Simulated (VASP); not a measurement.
# In8BAs8Cl3 in VASP: further runs, part 2 of 2

VASP 6.6.1. The steps go on from the part before.

## Step 3: Single point, PBE

INCAR

```
ALGO = Normal
EDIFF = 1E-6
ENCUT = 520
GGA = PE
ISIF = 2
ISMEAR = -1
LASPH = T
LCHARG = F
LREAL = Auto
LWAVE = F
NBANDS = 100
NELM = 80
PREC = Accurate
SIGMA = 0.1
```

KPOINTS

```
k-points
0
Gamma
  1 2 1
```

POSCAR

```
In8BAs8Cl3
1.0
    8.6367770000      0.0000000000      0.0000000000
    0.0000000000      6.1071230000      0.0000000000
    0.0000000000      0.0000000000     19.4775820000
In As B Cl
8 8 1 3
Direct
   -0.0055344719      0.7744726936      0.1668482258
    0.2500006658      0.2500031521      0.0513410751
    0.7500019973      0.2500031521      0.0513410751
    0.5113018433      0.7933522872      0.1647791805
    0.4932742851      0.7456375121      0.3699894576
    0.7499441053      0.3287963907      0.2770980505
    0.2432967761      0.3322677470      0.2737762829
    0.0057660398      0.7464889769      0.3686083827
    0.0000000000      0.0000000000      0.0513410751
    0.7509051119      0.5236671998      0.1578481354
    0.2551877859      0.5582661427      0.1563643783
    0.5000013315      0.0000000000      0.0513410751
    0.4889439660      0.0620750556      0.2862470300
    0.2468281860      0.5440368566      0.4053993971
    0.7531050066      0.5526170015      0.4010713445
    0.0036356155      0.0698528587      0.2799474801
    0.6577916739      0.6376652312      0.5985650580
    0.4938995183      0.7559697095      0.5596793278
    0.6419061185      0.3682585073      0.6224745967
    0.8416218226      0.7604726481      0.6021486651
```

Potentials or basis: VASP PAW PBE potentials, release 64 (In_d, As, B, Cl).

Launch:

```
> cat potpaw_PBE.64/In_d/POTCAR potpaw_PBE.64/As/POTCAR potpaw_PBE.64/B/POTCAR potpaw_PBE.64/Cl/POTCAR > POTCAR
> mpirun -np 1 vasp_std > vasp.out
```

It took 18 min on 1 thread of Intel Xeon 8259CL, shared host; peak memory 0.92 GiB.

The run converged. Its results:

| Property | Result |
| --- | --- |
| Free energy | -70.8079 eV |
| Largest force | 1.464 eV/Å |
| Band gap on the k mesh | 0.41 eV |

Forces in eV/Å, atoms in the order of the input:
```
In   0.241  1.040  0.433
In  -0.074 -0.151  1.133
In   0.059 -0.555  0.615
In  -0.167  0.587  1.095
In   0.304  0.258  0.178
In  -0.249 -0.590  1.038
In   0.314 -0.053  0.662
In  -0.214  0.935 -0.240
As  -0.035  0.211 -1.014
As  -0.137  0.255 -0.281
As   0.011 -0.495 -0.357
As   0.049  0.427 -1.399
As   0.506  0.400 -0.969
As   0.169 -1.000 -0.243
As  -0.280 -0.780 -0.379
As  -0.488 -0.508 -0.340
B    0.226  0.167 -0.733
Cl   0.296  0.327  0.283
Cl  -0.066 -0.692  0.458
Cl  -0.466  0.217  0.061
```

Levels at points of the mesh, in eV from the valence-band top:
| k point | band 82 | band 83 | band 84 | band 85 | band 86 | band 87 |
| --- | --- | --- | --- | --- | --- | --- |
| (0.00, 0.00, 0.00) | -0.46 | -0.44 | 0.00 | 0.41 | 0.78 | 1.09 |
| (0.00, 0.50, 0.00) | -0.65 | -0.63 | -0.51 | 0.48 | 0.74 | 1.25 |

Caveat: the k points lie up to 0.73 Å⁻¹ apart; there is no dipole correction, which matters where the two faces differ; semilocal functionals underestimate gaps, and a narrow one can read as zero; spin-orbit coupling is left out, which moves the levels of the heavy elements.

## Step 4: Single point, PBE

INCAR

```
PREC = Accurate
ENCUT = 520
EDIFF = 1E-6
ISMEAR = -1
SIGMA = 0.1
LREAL = Auto
LASPH = True
NELM = 100
ALGO = Normal
ISIF = 2
LWAVE = False
LCHARG = False
GGA = PE
NBANDS = 100
```

KPOINTS

```
regular mesh
0
Gamma
  1 2 1
```

POSCAR

```
In8BAs8Cl3
1.0
    8.6367770000      0.0000000000      0.0000000000
    0.0000000000      6.1071230000      0.0000000000
    0.0000000000      0.0000000000     19.4775820000
In As B Cl
8 8 1 3
Direct
   -0.0104552891      0.7868353069      0.1685065425
    0.2500006658      0.2500031521      0.0513410751
    0.7500019973      0.2500031521      0.0513410751
    0.5195803944      0.8121336348      0.1666274592
    0.4943973892      0.7585896010      0.3683465432
    0.7513566693      0.3192010379      0.2845271040
    0.2395916903      0.3502958758      0.2722719894
    0.0092974497      0.7811697914      0.3644035487
    0.0000000000      0.0000000000      0.0513410751
    0.7471073990      0.5081279679      0.1529193922
    0.2582329033      0.5583643886      0.1497978548
    0.5000013315      0.0000000000      0.0513410751
    0.4976509177      0.0932845138      0.2796086290
    0.2338256505      0.5322145960      0.4013588545
    0.7468295175      0.5471316035      0.3946639783
    0.0006947036      0.0616820719      0.2733090791
    0.6678764544      0.6490453852      0.5832859541
    0.5174615484      0.7951698369      0.5430756241
    0.6356306293      0.3776082453      0.6180130573
    0.8396998093      0.7763066177      0.5896676497
```

Launch:

```
> cat potpaw_PBE.64/In_d/POTCAR potpaw_PBE.64/As/POTCAR potpaw_PBE.64/B/POTCAR potpaw_PBE.64/Cl/POTCAR > POTCAR
> mpirun -np 1 vasp_std > vasp.out
```

Wall time 19 min (1 thread of Intel Xeon 8259CL, shared host); peak memory 0.92 GiB.

The run converged. Its results:

```yaml
Free_energy: -70.8169 eV
Largest_force: 1.907 eV/Å
Band_gap_on_the_k_mesh: 0.33 eV
```

Forces on the atoms (eV/Å):
```
In   0.227 -0.196 -0.388
In  -0.068 -0.278  0.883
In   0.070 -0.877 -0.028
In  -0.324 -0.130  0.838
In  -0.519  0.312 -0.315
In   0.181 -0.054 -0.591
In   0.257 -0.141  0.160
In  -0.633 -0.725  0.723
As  -0.065  0.198 -0.978
As   0.156  1.108  1.159
As  -0.142  0.261  0.323
As   0.028  0.421 -1.555
As  -0.467 -0.919 -0.010
As   0.718 -0.141 -0.283
As   0.656  0.208  0.376
As  -0.040  0.899 -0.434
B   -1.350 -1.340  0.137
Cl  -0.263 -0.261  0.211
Cl   0.132  1.218 -0.506
Cl   1.446  0.436  0.276
```

Levels at points of the mesh, in eV from the valence-band top:
```csv
k point,band 82,band 83,band 84,band 85,band 86,band 87
"(0.00, 0.00, 0.00)",-0.60,-0.44,0.00,0.33,0.76,1.05
"(0.00, 0.50, 0.00)",-0.81,-0.78,-0.67,0.51,0.76,0.98
```

Caveat: the k points lie up to 0.73 Å⁻¹ apart; there is no dipole correction, which matters where the two faces differ; semilocal functionals underestimate gaps, and a narrow one can read as zero; spin-orbit coupling is left out, which moves the levels of the heavy elements.

## Step 5: Single point, PBE

INCAR

```
ALGO = Normal
EDIFF = 1E-6
ENCUT = 520
GGA = PE
ISIF = 2
ISMEAR = -1
LASPH = T
LCHARG = T
LELF = T
LREAL = Auto
LVHAR = T
LWAVE = F
NBANDS = 100
NELM = 60
PREC = Accurate
SIGMA = 0.1
```

KPOINTS

```
k-points
0
Gamma
  1 2 1
```

POSCAR

```
In8BAs8Cl3
1.0
    8.6367770000      0.0000000000      0.0000000000
    0.0000000000      6.1071230000      0.0000000000
    0.0000000000      0.0000000000     19.4775820000
In As B Cl
8 8 1 3
Direct
   -0.0115783932      0.7970201353      0.1670433219
    0.2500006658      0.2500031521      0.0513410751
    0.7500019973      0.2500031521      0.0513410751
    0.5267242630      0.8438343226      0.1738203438
    0.4949878873      0.7729498816      0.3654098337
    0.7571342875      0.3192174122      0.2811591295
    0.2436441279      0.3476104870      0.2730472396
   -0.0004515573      0.8012283362      0.3693784988
    0.0000000000      0.0000000000      0.0513410751
    0.7554322637      0.5526006272      0.1542388578
    0.2677271857      0.5755083040      0.1474977746
    0.5000013315      0.0000000000      0.0513410751
    0.4906691466      0.0841640163      0.2821500123
    0.2375307363      0.5077677329      0.3994746370
    0.7648454973      0.5472953468      0.3949155496
    0.0054881584      0.0855722081      0.2663677658
    0.6620062090      0.6505190742      0.5670365038
    0.5012981116      0.7949078478      0.5287411959
    0.6201040041      0.4210984452      0.6095366458
    0.8546127797      0.7707229738      0.5790554495
```

Launch:

```
> cat potpaw_PBE.64/In_d/POTCAR potpaw_PBE.64/As/POTCAR potpaw_PBE.64/B/POTCAR potpaw_PBE.64/Cl/POTCAR > POTCAR
> mpirun -np 1 vasp_std > vasp.out
```

It took 21 min on 1 thread of Intel Xeon 8259CL, shared host; peak memory 0.92 GiB.

Results (log left out):

- Free energy: -70.5110 eV
- Largest force: 2.388 eV/Å
- Band gap on the k mesh: 0.29 eV

Forces on the atoms (eV/Å):
```
In   1.364  0.030 -0.014
In  -0.028  0.014  0.997
In  -0.011 -0.126  0.591
In  -0.446 -0.536 -0.325
In  -0.016 -1.485  0.799
In  -0.413  0.418 -0.388
In   0.195  0.623 -0.444
In   0.575 -0.412 -0.256
As   0.002  0.464 -1.219
As  -0.757 -0.712  0.386
As  -0.271 -0.093  0.553
As   0.088  0.266 -1.064
As   0.360  0.744 -0.121
As   0.426  0.969 -0.363
As  -0.954  0.331  0.162
As  -0.086 -0.601  0.558
B    0.826  2.198 -0.437
Cl   0.834 -0.055  0.333
Cl  -0.280 -1.676  0.734
Cl  -1.408 -0.363 -0.481
```

Levels at points of the mesh, in eV from the valence-band top:
| k point | band 81 | band 82 | band 83 | band 84 | band 85 | band 86 | band 87 | band 88 |
| --- | --- | --- | --- | --- | --- | --- | --- | --- |
| (0.00, 0.00, 0.00) | -0.82 | -0.68 | -0.33 | 0.00 | 0.29 | 0.85 | 1.09 | 1.20 |
| (0.00, 0.50, 0.00) | -0.85 | -0.74 | -0.70 | -0.59 | 0.52 | 0.74 | 0.97 | 1.15 |

Caveat: the k points lie up to 0.73 Å⁻¹ apart; there is no dipole correction, which matters where the two faces differ; semilocal functionals underestimate gaps, and a narrow one can read as zero; spin-orbit coupling is left out, which moves the levels of the heavy elements.

## Step 6: The runs side by side

| cell | gap on the mesh (eV) | largest force (eV/Å) |
| --- | --- | --- |
| as given, atomic positions A | 0.36 | 0.98 |
| as given, atomic positions B | 0.41 | 1.46 |
| as given, atomic positions C | 0.33 | 1.91 |
| as given, atomic positions D | 0.29 | 2.39 |

Alike in all rows: task single point; level PBE; potentials or basis VASP PAW PBE potentials, release 64 (In_d, As, B, Cl); no spin polarisation; k mesh 1 × 2 × 1; cutoff (eV) 520; smearing fermi-dirac 0.1 eV.

Caveats: all runs use coarse meshes; there is no dipole correction, which matters where the two faces differ; semilocal functionals underestimate gaps, and a narrow one can read as zero; spin-orbit coupling is left out, which moves the levels of the heavy elements.

Total energies depend on the potentials used, so only differences within one code and one set of settings carry meaning.
